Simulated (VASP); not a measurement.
RbVF3: single point with PBEsol

Crystal: RbVF3.

```
Rb V F
1.0
     4.06637    0.00000    0.00000
     0.00000    4.06637    0.00000
     0.00000    0.00000    4.06637
Rb V F
1 1 3
Cartesian
  0.0000 0.0000 0.0000
  2.0332 2.0332 2.0332
  2.0332 2.0332 0.0000
  0.0000 2.0332 2.0332
  2.0332 0.0000 2.0332
```

| Item | Value |
| --- | --- |
| Program | VASP 6.6.1 |
| Task | single point |
| Functional | PBEsol |
| Potentials or basis | VASP PAW PBE potentials, release 64 (Rb_sv, V_sv, F) |
| Cutoff | 520 eV |
| k mesh | 8 × 8 × 8 |
| Occupations | gaussian, width 0.02 eV |
| Spin | collinear spin, ferromagnetic start |
| Starting moments | [0.0, 2.42, 0.0, 0.0, 0.0] μB |

```
Pressure                                              : 5.8 GPa
Band gap on the k mesh                                : 0.58 eV (least direct gap 1.00 eV)
Net moment                                            : 3.00 μB per cell
Site moments                                          : Rb +0.00; V +2.65; F +0.02 μB
Valence electrons inside the program's atomic spheres : Rb 7.33; V 11.48; F 6.11
```

Levels at points of the mesh, in eV from the valence-band top:
Spin up:
```
           k point  band 20  band 21  band 22  band 23  band 24  band 25  band 26  band 27
(0.00, 0.00, 0.00)    -6.74    -1.37    -1.37    -1.37     0.58     0.58     1.07     3.41
(0.50, 0.00, 0.00)    -7.06    -1.28    -0.53    -0.53     0.63     1.59     3.61     4.47
(0.50, 0.50, 0.00)    -6.57    -0.54    -0.54    -0.02     0.98     2.90     4.50     5.30
(0.50, 0.50, 0.50)    -6.55     0.00     0.00     0.00     2.91     2.91     3.80     3.80
```
Spin down:
| k point | band 16 | band 17 | band 18 | band 19 | band 20 | band 21 | band 22 | band 23 | band 24 | band 25 |
| --- | --- | --- | --- | --- | --- | --- | --- | --- | --- | --- |
| (0.00, 0.00, 0.00) | -7.05 | -7.05 | -6.67 | -6.67 | -6.67 | 1.33 | 1.33 | 1.33 | 1.49 | 2.02 |
| (0.50, 0.00, 0.00) | -7.30 | -7.22 | -7.22 | -6.99 | -6.99 | 1.52 | 2.14 | 2.25 | 2.25 | 2.99 |
| (0.50, 0.50, 0.00) | -7.58 | -7.58 | -6.97 | -6.97 | -6.47 | 2.17 | 2.17 | 2.41 | 2.75 | 4.25 |
| (0.50, 0.50, 0.50) | -7.62 | -7.62 | -6.45 | -6.45 | -6.45 | 2.83 | 2.83 | 2.83 | 4.13 | 4.13 |

Run time: 2.4 min on 1 thread of Intel Xeon 6975P-C, on a shared host, peak memory 0.27 GiB.

Caveat: the PAW data sets were made with another functional, which shifts forces and pressure a little. A k mesh can miss the band edges.
